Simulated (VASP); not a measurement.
# Sr2MgH6 (P-3m1) in VASP: single point with PBEsol

Aim: the single point of Sr2MgH6 with PBEsol.

Everything below comes from runs of VASP 6.6.1. Logs are shortened: lines on timing, memory, paths and dates and some standing lists are left out, and cuts for length are marked.

**1. The cell of the first run**

Symmetry: P-3m1, No. 164, trigonal system. Conventional cell: a = 5.475 Å, b = 5.475 Å, c = 4.188 Å, α = 90.00°, β = 90.00°, γ = 120.00°. Sr (site symmetry 3m) has 12 H at 2.56 to 2.74 Å and 3 Mg at 3.35 Å within 3.4 Å. Within 2.6 Å of Mg (site symmetry -3m) lie 6 H at 1.94 Å. Within 2.6 Å of H (site symmetry m) lie 1 Mg at 1.94 Å and 2 Sr at 2.56 to 2.57 Å and 4 H at 2.58 Å.

**2. Single point, PBEsol**

Contents of INCAR:

```
PREC     = Accurate       # precision mode
ENCUT    = 600            # plane-wave cutoff, eV
EDIFF    = 1E-6           # SCF threshold, eV
ISMEAR   = 0              # smearing method
SIGMA    = 0.01           # smearing width, eV
LREAL    = F              # projectors in reciprocal space
LASPH    = T              # aspherical terms in the spheres
NELM     = 120            # most SCF steps
ALGO     = Normal         # electronic algorithm
ISIF     = 2              # what is computed and relaxed
LWAVE    = F              # write WAVECAR
LCHARG   = F              # write CHGCAR
GGA      = PS             # functional
NBANDS   = 24             # bands
GGA_COMPAT= F
```

Contents of KPOINTS:

```
regular mesh
0
Gamma
  4 4 4
```

Contents of POSCAR:

```
Sr2MgH6
1.0
    5.4754380000      0.0000000000      0.0000000000
   -2.7377190000      4.7418690000      0.0000000000
    0.0000000000      0.0000000000      4.1884680000
Sr Mg H
2 1 6
Direct
    0.6666666667      0.3333333333      0.2635330000
    0.3333333333      0.6666666667      0.7364670000
    0.0000000000      0.0000000000      0.0000000000
    0.8234590000      0.6469190000      0.7652480000
    0.8234590000      0.1765410000      0.7652480000
    0.3530810000      0.1765410000      0.7652480000
    0.1765410000      0.3530810000      0.2347520000
    0.1765410000      0.8234590000      0.2347520000
    0.6469190000      0.8234590000      0.2347520000
```

Potentials or basis: VASP PAW PBE potentials, release 64 (Sr_sv, Mg, H).

Run with:

```bash
> cat potpaw_PBE.64/Sr_sv/POTCAR potpaw_PBE.64/Mg/POTCAR potpaw_PBE.64/H/POTCAR > POTCAR
> mpirun -np 1 vasp_std > vasp.out
```

OUTCAR:

```text
PREC = Accurate
   ENCUT = 600
   EDIFF = 1E-6
   ISMEAR = 0
   LREAL = F
   LASPH = T
   NELM = 120
   ISIF = 2
   GGA = PS

 ion  position               nearest neighbor table
   1  0.667  0.333  0.264-   5 2.56   6 2.56   4 2.56   5 2.57   6 2.57   4 2.57   7 2.74   9 2.74
                             8 2.74   8 2.74   7 2.74   9 2.74   3 3.35   3 3.35   3 3.35   2 3.73
   2  0.333  0.667  0.736-   8 2.56   9 2.56   7 2.56   8 2.57   9 2.57   7 2.57   4 2.74   6 2.74
                             5 2.74   5 2.74   4 2.74   6 2.74   3 3.35   3 3.35   3 3.35   1 3.73
   3  0.000  0.000  0.000-   6 1.94   9 1.94   7 1.94   4 1.94   8 1.94   5 1.94   1 3.35   2 3.35
                             1 3.35   2 3.35   1 3.35   2 3.35
   4  0.823  0.647  0.765-   3 1.94   1 2.56   1 2.57   2 2.74   2 2.74
   5  0.823  0.177  0.765-   3 1.94   1 2.56   1 2.57   2 2.74   2 2.74
   6  0.353  0.177  0.765-   3 1.94   1 2.56   1 2.57   2 2.74   2 2.74
   7  0.177  0.353  0.235-   3 1.94   2 2.56   2 2.57   1 2.74   1 2.74
   8  0.177  0.823  0.235-   3 1.94   2 2.56   2 2.57   1 2.74   1 2.74
   9  0.647  0.823  0.235-   3 1.94   2 2.56   2 2.57   1 2.74   1 2.74

  LATTYP: Found a hexagonal cell.
 ALAT       =     5.4754380000
 C/A-ratio  =     0.7649557898

  Lattice vectors:

 A1 = (   5.4754380000,   0.0000000000,   0.0000000000)
 A2 = (  -2.7377190000,   4.7418690000,   0.0000000000)
 A3 = (   0.0000000000,   0.0000000000,   4.1884680000)

Analysis of symmetry for initial positions (statically):
=====================================================================
 Subroutine PRICEL returns:
 Original cell was already a primitive cell.

 Routine SETGRP: Setting up the symmetry group for a
 hexagonal supercell.

 Subroutine GETGRP returns: Found 12 space group operations
 (whereof 12 operations were pure point group operations)
 out of a pool of 24 trial point group operations.

The static configuration has the point symmetry D_3d.

Analysis of symmetry for dynamics (positions and initial velocities):
=====================================================================
 Subroutine PRICEL returns:
 Original cell was already a primitive cell.

 Routine SETGRP: Setting up the symmetry group for a
 hexagonal supercell.

 Subroutine GETGRP returns: Found 12 space group operations
 (whereof 12 operations were pure point group operations)
 out of a pool of 24 trial point group operations.

The dynamic configuration has the point symmetry D_3d.

 Subroutine INISYM returns: Found 12 space group operations
 (whereof 12 operations are pure point group operations),
 and found     1 'primitive' translations

----------------------------------------------------------------------------------------

                                     Primitive cell

  volume of cell :     108.7486

  direct lattice vectors                    reciprocal lattice vectors
     5.475438000  0.000000000  0.000000000     0.182633791  0.105443655  0.000000000
    -2.737719000  4.741869000  0.000000000     0.000000000  0.210887310  0.000000000
     0.000000000  0.000000000  4.188468000     0.000000000  0.000000000  0.238750780

  length of vectors
     5.475438000  5.475438515  4.188468000     0.210887330  0.210887310  0.238750780

  position of ions in fractional coordinates (direct lattice)
     0.666666667  0.333333333  0.263533000
     0.333333333  0.666666667  0.736467000
     0.000000000  0.000000000  0.000000000
     0.823459000  0.646919000  0.765248000
     0.823459000  0.176541000  0.765248000
     0.353081000  0.176541000  0.765248000
     0.176541000  0.353081000  0.234752000
     0.176541000  0.823459000  0.234752000
     0.646919000  0.823459000  0.234752000

  ion indices of the primitive-cell ions
   primitive index   ion index
                 1           1
                 2           2
                 3           3
                 4           4
                 5           5
                 6           6
                 7           7
                 8           8
                 9           9

----------------------------------------------------------------------------------------

 KPOINTS: regular mesh

Automatic generation of k-mesh.
 Grid dimensions read from file:
 generate k-points for:    4    4    4

 Generating k-lattice:

  Cartesian coordinates                     Fractional coordinates (reciprocal lattice)
     0.045658448  0.026360914  0.000000000     0.250000000 -0.000000000  0.000000000
     0.000000000  0.052721828  0.000000000     0.000000000  0.250000000  0.000000000
     0.000000000  0.000000000  0.059687695     0.000000000  0.000000000  0.250000000

  Length of vectors
     0.052721833  0.052721828  0.059687695

  Shift w.r.t. Gamma in fractional coordinates (k-lattice)
     0.000000000  0.000000000  0.000000000

 Subroutine IBZKPT returns following result:
 ===========================================

 Found     13 irreducible k-points:

 Following reciprocal coordinates:
            Coordinates               Weight
  0.000000  0.000000  0.000000      1.000000
  0.250000  0.000000  0.000000      6.000000
  0.500000  0.000000  0.000000      3.000000
  0.250000  0.250000  0.000000      6.000000
  0.000000  0.000000  0.250000      2.000000
  0.250000  0.000000  0.250000      6.000000
  0.000000  0.250000  0.250000      6.000000
  0.500000  0.000000  0.250000      6.000000
  0.250000  0.250000  0.250000     12.000000
  0.000000  0.000000  0.500000      1.000000
  0.250000  0.000000  0.500000      6.000000
  0.500000  0.000000  0.500000      3.000000
  0.250000  0.250000  0.500000      6.000000
   k-points           NKPTS =     13   k-points in BZ     NKDIM =     13   number of bands    NBANDS=     24
   number of dos      NEDOS =    301   number of ions     NIONS =      9
   total plane-waves  NPLWV =  82944
   dimension x,y,z NGX =    48 NGY =   48 NGZ =   36
   dimension x,y,z NGXF=    96 NGYF=   96 NGZF=   72
   ions per type =               2   1   6
   NGX,Y,Z   is equivalent  to a cutoff of  14.57, 14.57, 14.29 a.u.
   NGXF,Y,Z  is equivalent  to a cutoff of  29.15, 29.15, 28.58 a.u.
 SYSTEM =  unknown system
   PREC   = accura    normal or accurate (medium, high low for compatibility)
   ISTART =      0    job   : 0-new  1-cont  2-samecut
   ICHARG =      2    charge: 1-file 2-atom 10-const
   ISPIN  =      1    spin polarized calculation?
   LNONCOLLINEAR =      F non collinear calculations
   LSORBIT =      F    spin-orbit coupling
   LASPH  =      T    aspherical Exc in radial PAW
   ENCUT  =  600.0 eV  44.10 Ry    6.64 a.u.  10.94 10.94  8.37*2*pi/ulx,y,z
   NELM   =    120;   NELMIN=  2; NELMDL= -5     # of ELM steps
   EDIFF  = 0.1E-05   stopping-criterion for ELM
   LREAL  =      F    real-space projection
   EDIFFG = 0.1E-04   stopping-criterion for IOM
   NSW    =      0    number of steps for IOM
   IBRION =     -1    ionic relax: 0-MD 1-quasi-New 2-CG
   NFREE  =      0    steps in history (QN), initial steepest desc. (CG)
   ISIF   =      2    stress and relaxation
   ISYM   =      2    0-nonsym 1-usesym 2-fastsym
   POTIM  = 0.5000    time-step for ionic-motion
   TEBEG  =    0.0;   TEEND  =   0.0 temperature during run
   PSTRESS=    0.0 pullay stress
   NELECT =      28.0000    total number of electrons
   NUPDOWN=      -1.0000    fix difference up-down
   EMIN   =  10.00;   EMAX   =-10.00  energy-range for DOS
   EFERMI =   0.00;   METHOD = LEGACY
   ISMEAR =     0;   SIGMA  =   0.01  broadening in eV -4-tet -1-fermi 0-gaus
   EFERMI_NEDOS =   21; number of points for ismear=-14 and -15
   IALGO  =     38    algorithm
   IMIX   =      4    mixing-type and parameters
     AMIX     =   0.40;   BMIX     =  1.00
     AMIX_MAG =   1.60;   BMIX_MAG =  1.00
  volume/ion in A,a.u.               =      12.08        81.54
  Fermi-wavevector in a.u.,A,eV,Ry     =   1.041485  1.968121 14.758114  1.084691
  Thomas-Fermi vector in A             =   2.176108
   LORBIT       =      0    0 simple, 1 ext, 2 COOP (PROOUT), +10 PAW based schemes
   GGA     = PS    functional components
   LHFCALC =     F    Hartree Fock is set to
   AEXX    =    0.0000 exact exchange contribution
   IVDW    =     0    specifies the selected vdW correction
   LEPSILON=     F    determine dielectric tensor
   LRPA    =     F    only Hartree local field effects (RPA)
 non-spin polarized calculation
 Gauss-broadening in eV      SIGMA  =   0.01
  energy-cutoff  :      600.00
  volume of cell :      108.75
 maximum number of plane-waves:      3641
 NGX is ok and might be reduce to    48
   NGX = 21   NGY = 21   NGZ = 17

 number of electron      27.9999999 magnetization

 Free energy of the ion-electron system (eV)
  ---------------------------------------------------
  ext. energy  EPLUGINS =         0.00000000
  ---------------------------------------------------
  free energy    TOTEN  =       -29.35100605 eV

  energy without entropy =      -29.35100605  energy(sigma->0) =      -29.35100605

 E-fermi :   1.2253     XC(G=0):  -9.2083

 val. band max:        1.0784422078   @ k =   0.5000   0.0000   0.0000
 cond. band min:       3.5954251325   @ k =   0.0000   0.0000   0.0000
 fundamental gap:      2.5169829247
 Fermi energy:         1.2253195759

 k-point     1 :       0.0000    0.0000    0.0000
  band No.  band energies     occupation
      1     -32.9915      2.00000
      2     -32.9180      2.00000
      3     -15.2131      2.00000
      4     -15.2131      2.00000
      5     -15.0314      2.00000
      6     -14.9286      2.00000
[... 16 lines left out ...]
     23       7.1951      0.00000
     24       8.6003      0.00000

 k-point     2 :       0.2500    0.0000    0.0000
  band No.  band energies     occupation
      1     -32.9820      2.00000
      2     -32.9272      2.00000
      3     -15.2466      2.00000
      4     -15.2105      2.00000
      5     -15.0045      2.00000
      6     -14.9595      2.00000
[... 289 lines left out ...]
 k-point    13 :       0.2500    0.2500    0.5000
  band No.  band energies     occupation
      1     -32.9489      2.00000
      2     -32.9445      2.00000
      3     -15.2884      2.00000
      4     -15.2773      2.00000
      5     -15.0911      2.00000
      6     -15.0351      2.00000
[... 16 lines left out ...]
     23       8.3274      0.00000
     24       8.4312      0.00000

------------------------ aborting loop because EDIFF is reached ----------------------------------------

  FORCE on cell =-STRESS in cart. coord.  units (eV):
  Direction    XX          YY          ZZ          XY          YZ          ZX
  --------------------------------------------------------------------------------------
  -------------------------------------------------------------------------------------
  Total       -0.8854496     -0.8854499     -0.8483950      0.0000000      0.0000000     -0.0000000
  in kB      -13.0452027    -13.0452060    -12.4992815      0.0000000      0.0000000     -0.0000000
  external PRESSURE =     -12.8632301 kB  Pullay stress =       0.0000000 kB

 VOLUME and BASIS-vectors are now :
 -----------------------------------------------------------------------------
  energy-cutoff  :      600.00
  volume of cell :      108.75
      direct lattice vectors                 reciprocal lattice vectors
     5.475438000  0.000000000  0.000000000     0.182633791  0.105443655  0.000000000
    -2.737719000  4.741869000  0.000000000     0.000000000  0.210887310  0.000000000
     0.000000000  0.000000000  4.188468000     0.000000000  0.000000000  0.238750780

 POSITION                                       TOTAL-FORCE (eV/Angst)
 -----------------------------------------------------------------------------------
      2.73772      1.58062      1.10380         0.000000     -0.000000     -0.039809
     -0.00000      3.16125      3.08467         0.000000     -0.000000      0.039809
      0.00000      0.00000      0.00000         0.000000     -0.000000      0.000000
      2.73772      3.06761      3.20522         0.000000     -0.097995     -0.043091
      4.02548      0.83713      3.20522        -0.084866      0.048998     -0.043091
      1.44995      0.83713      3.20522         0.084866      0.048998     -0.043091
      0.00000      1.67426      0.98325         0.000000      0.097995      0.043091
     -1.28776      3.90473      0.98325         0.084866     -0.048998      0.043091
      1.28777      3.90473      0.98325        -0.084866     -0.048998      0.043091
 -----------------------------------------------------------------------------------
    total drift:                               -0.000000      0.000000      0.000000

  FREE ENERGIE OF THE ION-ELECTRON SYSTEM (eV)
  ---------------------------------------------------
  free  energy   TOTEN  =       -29.3510060543 eV

  energy  without entropy=      -29.3510060543  energy(sigma->0) =      -29.35100605
```

Run time: 76 s. Hardware: 1 thread of Intel Xeon (Emerald Rapids), shared host; peak memory 0.28 GiB.

What came out:

- Free energy: -29.3510 eV
- Pressure: -1.3 GPa
- Largest force: 0.107 eV/Å
- Band gap on the k mesh: 2.52 eV (least direct gap 2.95 eV)

Forces on the atoms (eV/Å):
```
Sr   0.000  0.000 -0.040
Sr   0.000  0.000  0.040
Mg   0.000  0.000  0.000
H    0.000 -0.098 -0.043
H   -0.085  0.049 -0.043
H    0.085  0.049 -0.043
H    0.000  0.098  0.043
H    0.085 -0.049  0.043
H   -0.085 -0.049  0.043
```

Levels at points of the mesh, in eV from the valence-band top:
```tsv
k point	band 11	band 12	band 13	band 14	band 15	band 16	band 17	band 18
(0.00, 0.00, 0.00)	-2.58	-2.52	-0.43	-0.43	2.52	4.43	4.43	5.56
(0.50, 0.00, 0.00)	-2.56	-2.20	-0.38	0.00	3.35	3.59	3.63	3.92
(0.00, 0.00, 0.50)	-2.25	-2.25	-1.80	-1.80	4.93	4.93	4.95	4.98
(0.50, 0.00, 0.50)	-2.70	-2.34	-2.03	-1.34	2.87	2.98	4.21	4.22
```

Caveat: the PAW data sets were made with another functional, which shifts forces and pressure a little.
